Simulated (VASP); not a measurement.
# LiIn (Fd-3m) in VASP: single point with r2SCAN

Aim: the single point of LiIn with r2SCAN.

Everything below comes from runs of VASP 6.6.1. Logs are shortened: lines on timing, memory, paths and dates and some standing lists are left out, and cuts for length are marked.

## Step 1: The crystal as given

Symmetry: Fd-3m, No. 227, cubic system. Conventional cell: a = 6.815 Å, b = 6.815 Å, c = 6.815 Å, α = 90.00°, β = 90.00°, γ = 90.00°. Li (site symmetry -43m) is surrounded by 4 Li at 2.95 Å and 4 In at 2.95 Å. In (site symmetry -43m) has 4 Li at 2.95 Å and 4 In at 2.95 Å as nearest neighbours.

The cell comes from a database or a generator and needn't be the stable form of this composition.

## Step 2: Single point, r2SCAN

Contents of POSCAR:

```
LiIn
1.0
    0.0000000000      3.4074951333      3.4074951333
    3.4074951333      0.0000000000      3.4074951333
    3.4074951333      3.4074951333      0.0000000000
Li In
2 2
Direct
    0.5000000000      0.5000000000      0.5000000000
    0.7500000000      0.7500000000      0.7500000000
    0.0000000000      0.0000000000      0.0000000000
    0.2500000000      0.2500000000      0.2500000000
```

Contents of INCAR.step1:

```
SYSTEM = LiIn
PREC = Accurate
ENCUT = 520
ISMEAR = -1
SIGMA = 0.05
LREAL = .False.
LASPH = .True.
NELM = 100
NBANDS = 24
GGA = PE
ALGO = Normal
EDIFF = 1E-4
LWAVE = .True.
LCHARG = .False.
```

Contents of INCAR.step2:

```
SYSTEM = LiIn
PREC = Accurate
ENCUT = 520
EDIFF = 1E-6
ISMEAR = -1
SIGMA = 0.05
LREAL = .False.
LASPH = .True.
NELM = 100
ALGO = Normal
ISIF = 2
LWAVE = .False.
LCHARG = .False.
METAGGA = R2SCAN
LMIXTAU = .True.
NBANDS = 24
ISTART = 1
```

Contents of KPOINTS:

```
regular mesh
0
Gamma
  9 9 9
  0 0 0
```

Potentials or basis: VASP PAW PBE potentials, release 64 (Li_sv, In_d).

Started as:

```sh
> cat potpaw_PBE.64/Li_sv/POTCAR potpaw_PBE.64/In_d/POTCAR > POTCAR
> cp INCAR.step1 INCAR
> mpirun -np 1 vasp_std > vasp.out
> cp INCAR.step2 INCAR
> mpirun -np 1 vasp_std > vasp.out
```

OUTCAR:

```text
SYSTEM = LiIn
   PREC = Accurate
   ENCUT = 520
   EDIFF = 1E-6
   ISMEAR = -1
   LREAL = .False.
   LASPH = .True.
   NELM = 100
   ISIF = 2
   METAGGA = R2SCAN
   ISTART = 1

 ion  position               nearest neighbor table
   1  0.500  0.500  0.500-   4 2.95   4 2.95   4 2.95   4 2.95
   2  0.750  0.750  0.750-   3 2.95   3 2.95   3 2.95   3 2.95
   3  0.000  0.000  0.000-   2 2.95   2 2.95   2 2.95   2 2.95   4 2.95   4 2.95   4 2.95   4 2.95

   4  0.250  0.250  0.250-   3 2.95   3 2.95   3 2.95   1 2.95   3 2.95   1 2.95   1 2.95   1 2.95

  LATTYP: Found a face centered cubic cell.
 ALAT       =     6.8149902666

  Lattice vectors:

 A1 = (   0.0000000000,   3.4074951333,   3.4074951333)
 A2 = (   3.4074951333,   0.0000000000,   3.4074951333)
 A3 = (   3.4074951333,   3.4074951333,   0.0000000000)

Analysis of symmetry for initial positions (statically):
=====================================================================
 Subroutine PRICEL returns:
 Original cell was already a primitive cell.

 Routine SETGRP: Setting up the symmetry group for a
 face centered cubic supercell.

 Subroutine GETGRP returns: Found 48 space group operations
 (whereof 24 operations were pure point group operations)
 out of a pool of 48 trial point group operations.

The static configuration has the point symmetry T_d .
 The point group associated with its full space group is O_h .

Analysis of symmetry for dynamics (positions and initial velocities):
=====================================================================
 Subroutine PRICEL returns:
 Original cell was already a primitive cell.

 Routine SETGRP: Setting up the symmetry group for a
 face centered cubic supercell.

 Subroutine GETGRP returns: Found 48 space group operations
 (whereof 24 operations were pure point group operations)
 out of a pool of 48 trial point group operations.

The dynamic configuration has the point symmetry T_d .
 The point group associated with its full space group is O_h .

 Subroutine INISYM returns: Found 48 space group operations
 (whereof 24 operations are pure point group operations),
 and found     1 'primitive' translations

----------------------------------------------------------------------------------------

                                     Primitive cell

  volume of cell :      79.1290

  direct lattice vectors                    reciprocal lattice vectors
     0.000000000  3.407495133  3.407495133    -0.146735353  0.146735353  0.146735353
     3.407495133  0.000000000  3.407495133     0.146735353 -0.146735353  0.146735353
     3.407495133  3.407495133  0.000000000     0.146735353  0.146735353 -0.146735353

  length of vectors
     4.818925831  4.818925831  4.818925831     0.254153086  0.254153086  0.254153086

  position of ions in fractional coordinates (direct lattice)
     0.500000000  0.500000000  0.500000000
     0.750000000  0.750000000  0.750000000
     0.000000000  0.000000000  0.000000000
     0.250000000  0.250000000  0.250000000

  ion indices of the primitive-cell ions
   primitive index   ion index
                 1           1
                 2           2
                 3           3
                 4           4

----------------------------------------------------------------------------------------

 KPOINTS: regular mesh

Automatic generation of k-mesh.
 Grid dimensions read from file:
 generate k-points for:    9    9    9

 Generating k-lattice:

  Cartesian coordinates                     Fractional coordinates (reciprocal lattice)
    -0.016303928  0.016303928  0.016303928     0.111111111  0.000000000  0.000000000
     0.016303928 -0.016303928  0.016303928     0.000000000  0.111111111  0.000000000
     0.016303928  0.016303928 -0.016303928     0.000000000  0.000000000  0.111111111

  Length of vectors
     0.028239232  0.028239232  0.028239232

  Shift w.r.t. Gamma in fractional coordinates (k-lattice)
     0.000000000  0.000000000  0.000000000

 Subroutine IBZKPT returns following result:
 ===========================================

 Found     35 irreducible k-points:

 Following reciprocal coordinates:
            Coordinates               Weight
  0.000000  0.000000  0.000000      1.000000
  0.111111  0.000000  0.000000      8.000000
  0.222222  0.000000  0.000000      8.000000
  0.333333  0.000000  0.000000      8.000000
  0.444444  0.000000  0.000000      8.000000
  0.111111  0.111111  0.000000      6.000000
[... 16 lines left out ...]
 -0.333333  0.333333  0.000000     12.000000
  0.444444  0.444444  0.000000      6.000000
 [... further k-points ...]
   k-points           NKPTS =     35   k-points in BZ     NKDIM =     35   number of bands    NBANDS=     24
   number of dos      NEDOS =    301   number of ions     NIONS =      4
   total plane-waves  NPLWV =  46656
   dimension x,y,z NGX =    36 NGY =   36 NGZ =   36
   dimension x,y,z NGXF=    72 NGYF=   72 NGZF=   72
   ions per type =               2   2
   NGX,Y,Z   is equivalent  to a cutoff of  12.42, 12.42, 12.42 a.u.
   NGXF,Y,Z  is equivalent  to a cutoff of  24.84, 24.84, 24.84 a.u.
 SYSTEM =  LiIn
   PREC   = accura    normal or accurate (medium, high low for compatibility)
   ISTART =      1    job   : 0-new  1-cont  2-samecut
   ICHARG =      0    charge: 1-file 2-atom 10-const
   ISPIN  =      1    spin polarized calculation?
   LNONCOLLINEAR =      F non collinear calculations
   LSORBIT =      F    spin-orbit coupling
   LASPH  =      T    aspherical Exc in radial PAW
   ENCUT  =  520.0 eV  38.22 Ry    6.18 a.u.   8.96  8.96  8.96*2*pi/ulx,y,z
   NELM   =    100;   NELMIN=  2; NELMDL=  0     # of ELM steps
   EDIFF  = 0.1E-05   stopping-criterion for ELM
   LREAL  =      F    real-space projection
   EDIFFG = 0.1E-04   stopping-criterion for IOM
   NSW    =      0    number of steps for IOM
   IBRION =     -1    ionic relax: 0-MD 1-quasi-New 2-CG
   NFREE  =      0    steps in history (QN), initial steepest desc. (CG)
   ISIF   =      2    stress and relaxation
   ISYM   =      2    0-nonsym 1-usesym 2-fastsym
   POTIM  = 0.5000    time-step for ionic-motion
   TEBEG  =    0.0;   TEEND  =   0.0 temperature during run
   PSTRESS=    0.0 pullay stress
   NELECT =      32.0000    total number of electrons
   NUPDOWN=      -1.0000    fix difference up-down
   EMIN   =  10.00;   EMAX   =-10.00  energy-range for DOS
   EFERMI =   0.00;   METHOD = LEGACY
   ISMEAR =    -1;   SIGMA  =   0.05  broadening in eV -4-tet -1-fermi 0-gaus
   EFERMI_NEDOS =   21; number of points for ismear=-14 and -15
   IALGO  =     38    algorithm
   IMIX   =      4    mixing-type and parameters
     AMIX     =   0.40;   BMIX     =  1.00
     AMIX_MAG =   1.60;   BMIX_MAG =  1.00
  volume/ion in A,a.u.               =      19.78       133.50
  Fermi-wavevector in a.u.,A,eV,Ry     =   1.210634  2.287767 19.941175  1.465635
  Thomas-Fermi vector in A             =   2.346175
   LORBIT       =      0    0 simple, 1 ext, 2 COOP (PROOUT), +10 PAW based schemes
   METAGGA = R2SCAN    functional components
   LHFCALC =     F    Hartree Fock is set to
   AEXX    =    0.0000 exact exchange contribution
   IVDW    =     0    specifies the selected vdW correction
   LEPSILON=     F    determine dielectric tensor
   LRPA    =     F    only Hartree local field effects (RPA)
 non-spin polarized calculation
  energy-cutoff  :      520.00
  volume of cell :       79.13
 maximum number of plane-waves:      2165
   NGX = 17   NGY = 17   NGZ = 17

 number of electron      31.9999973 magnetization

 Free energy of the ion-electron system (eV)
  ---------------------------------------------------
  ext. energy  EPLUGINS =         0.00000000
  ---------------------------------------------------
  free energy    TOTEN  =       -51.39875931 eV

  energy without entropy =      -51.39229488  energy(sigma->0) =      -51.39552709

 E-fermi :   6.5756     XC(G=0): -10.1536

 val. band max:        6.5244923603   @ k =   0.4444   0.4444   0.0000
 cond. band min:       6.5827672823   @ k =  -0.4444   0.4444   0.0000
 fundamental gap:      0.0582749221
 Fermi energy:         6.5756148114

 k-point     1 :       0.0000    0.0000    0.0000
  band No.  band energies     occupation
      1     -43.0425      2.00000
      2     -43.0254      2.00000
      3      -9.3897      2.00000
      4      -9.3897      2.00000
      5      -9.3897      2.00000
      6      -9.3398      2.00000
[... 16 lines left out ...]
     23      10.2950      0.00000
     24      11.0815      0.00000

 k-point     2 :       0.1111    0.0000    0.0000
  band No.  band energies     occupation
      1     -43.0421      2.00000
      2     -43.0259      2.00000
      3      -9.4052      2.00000
      4      -9.4052      2.00000
      5      -9.3867      2.00000
      6      -9.3188      2.00000
[... 16 lines left out ...]
     23      10.4213      0.00000
     24      11.5134      0.00000

 k-point     3 :       0.2222    0.0000    0.0000
  band No.  band energies     occupation
      1     -43.0410      2.00000
      2     -43.0270      2.00000
      3      -9.4229      2.00000
      4      -9.4229      2.00000
      5      -9.3797      2.00000
      6      -9.2893      2.00000
[... 16 lines left out ...]
     23      11.0192      0.00000
     24      13.1099      0.00000
[... 514 lines left out ...]
 k-point    23 :      -0.3333    0.3333    0.0000
  band No.  band energies     occupation
      1     -43.0361      2.00000
      2     -43.0319      2.00000
      3      -9.4846      2.00000
      4      -9.4530      2.00000
      5      -9.3141      2.00000
      6      -9.1726      2.00000
[... 16 lines left out ...]
     23      13.3014      0.00000
     24      16.1236      0.00000

 k-point    24 :       0.4444    0.4444    0.0000
  band No.  band energies     occupation
      1     -43.0355      2.00000
      2     -43.0325      2.00000
      3      -9.4435      2.00000
      4      -9.4435      2.00000
      5      -9.3597      2.00000
      6      -9.2879      2.00000
[... 16 lines left out ...]
     23      14.9264      0.00000
     24      15.1682      0.00000

 [... further k-points ...]

------------------------ aborting loop because EDIFF is reached ----------------------------------------

  FORCE on cell =-STRESS in cart. coord.  units (eV):
  Direction    XX          YY          ZZ          XY          YZ          ZX
  --------------------------------------------------------------------------------------
  -------------------------------------------------------------------------------------
  Total       -0.0817099     -0.0817099     -0.0817099      0.0000000     -0.0000000      0.0000000
  in kB       -1.6544335     -1.6544335     -1.6544335      0.0000000     -0.0000000      0.0000000
  external PRESSURE =      -1.6544335 kB  Pullay stress =       0.0000000 kB

 VOLUME and BASIS-vectors are now :
 -----------------------------------------------------------------------------
  energy-cutoff  :      520.00
  volume of cell :       79.13
      direct lattice vectors                 reciprocal lattice vectors
     0.000000000  3.407495133  3.407495133    -0.146735353  0.146735353  0.146735353
     3.407495133  0.000000000  3.407495133     0.146735353 -0.146735353  0.146735353
     3.407495133  3.407495133  0.000000000     0.146735353  0.146735353 -0.146735353

 POSITION                                       TOTAL-FORCE (eV/Angst)
 -----------------------------------------------------------------------------------
      3.40750      3.40750      3.40750        -0.000000     -0.000000     -0.000000
      5.11124      5.11124      5.11124        -0.000000     -0.000000     -0.000000
      0.00000      0.00000      0.00000         0.000000      0.000000      0.000000
      1.70375      1.70375      1.70375        -0.000000     -0.000000     -0.000000
 -----------------------------------------------------------------------------------
    total drift:                                0.000000     -0.000000      0.000000

  FREE ENERGIE OF THE ION-ELECTRON SYSTEM (eV)
  ---------------------------------------------------
  free  energy   TOTEN  =       -51.3987593132 eV

  energy  without entropy=      -51.3922948755  energy(sigma->0) =      -51.39552709
```

It took 4.5 min on 1 thread of Intel Xeon Platinum 8488C (Sapphire Rapids), shared host; peak memory 0.25 GiB.

Results:

- Free energy: -51.3988 eV
- Band gap on the k mesh: none (metal or under the smearing width)

Caveat: the cutoff is under 1.25 times the usual one of these potentials, so pressure, stress and relaxed cells hold a basis-set (Pulay) error; the PAW data sets were made with another functional, which shifts forces and pressure a little.
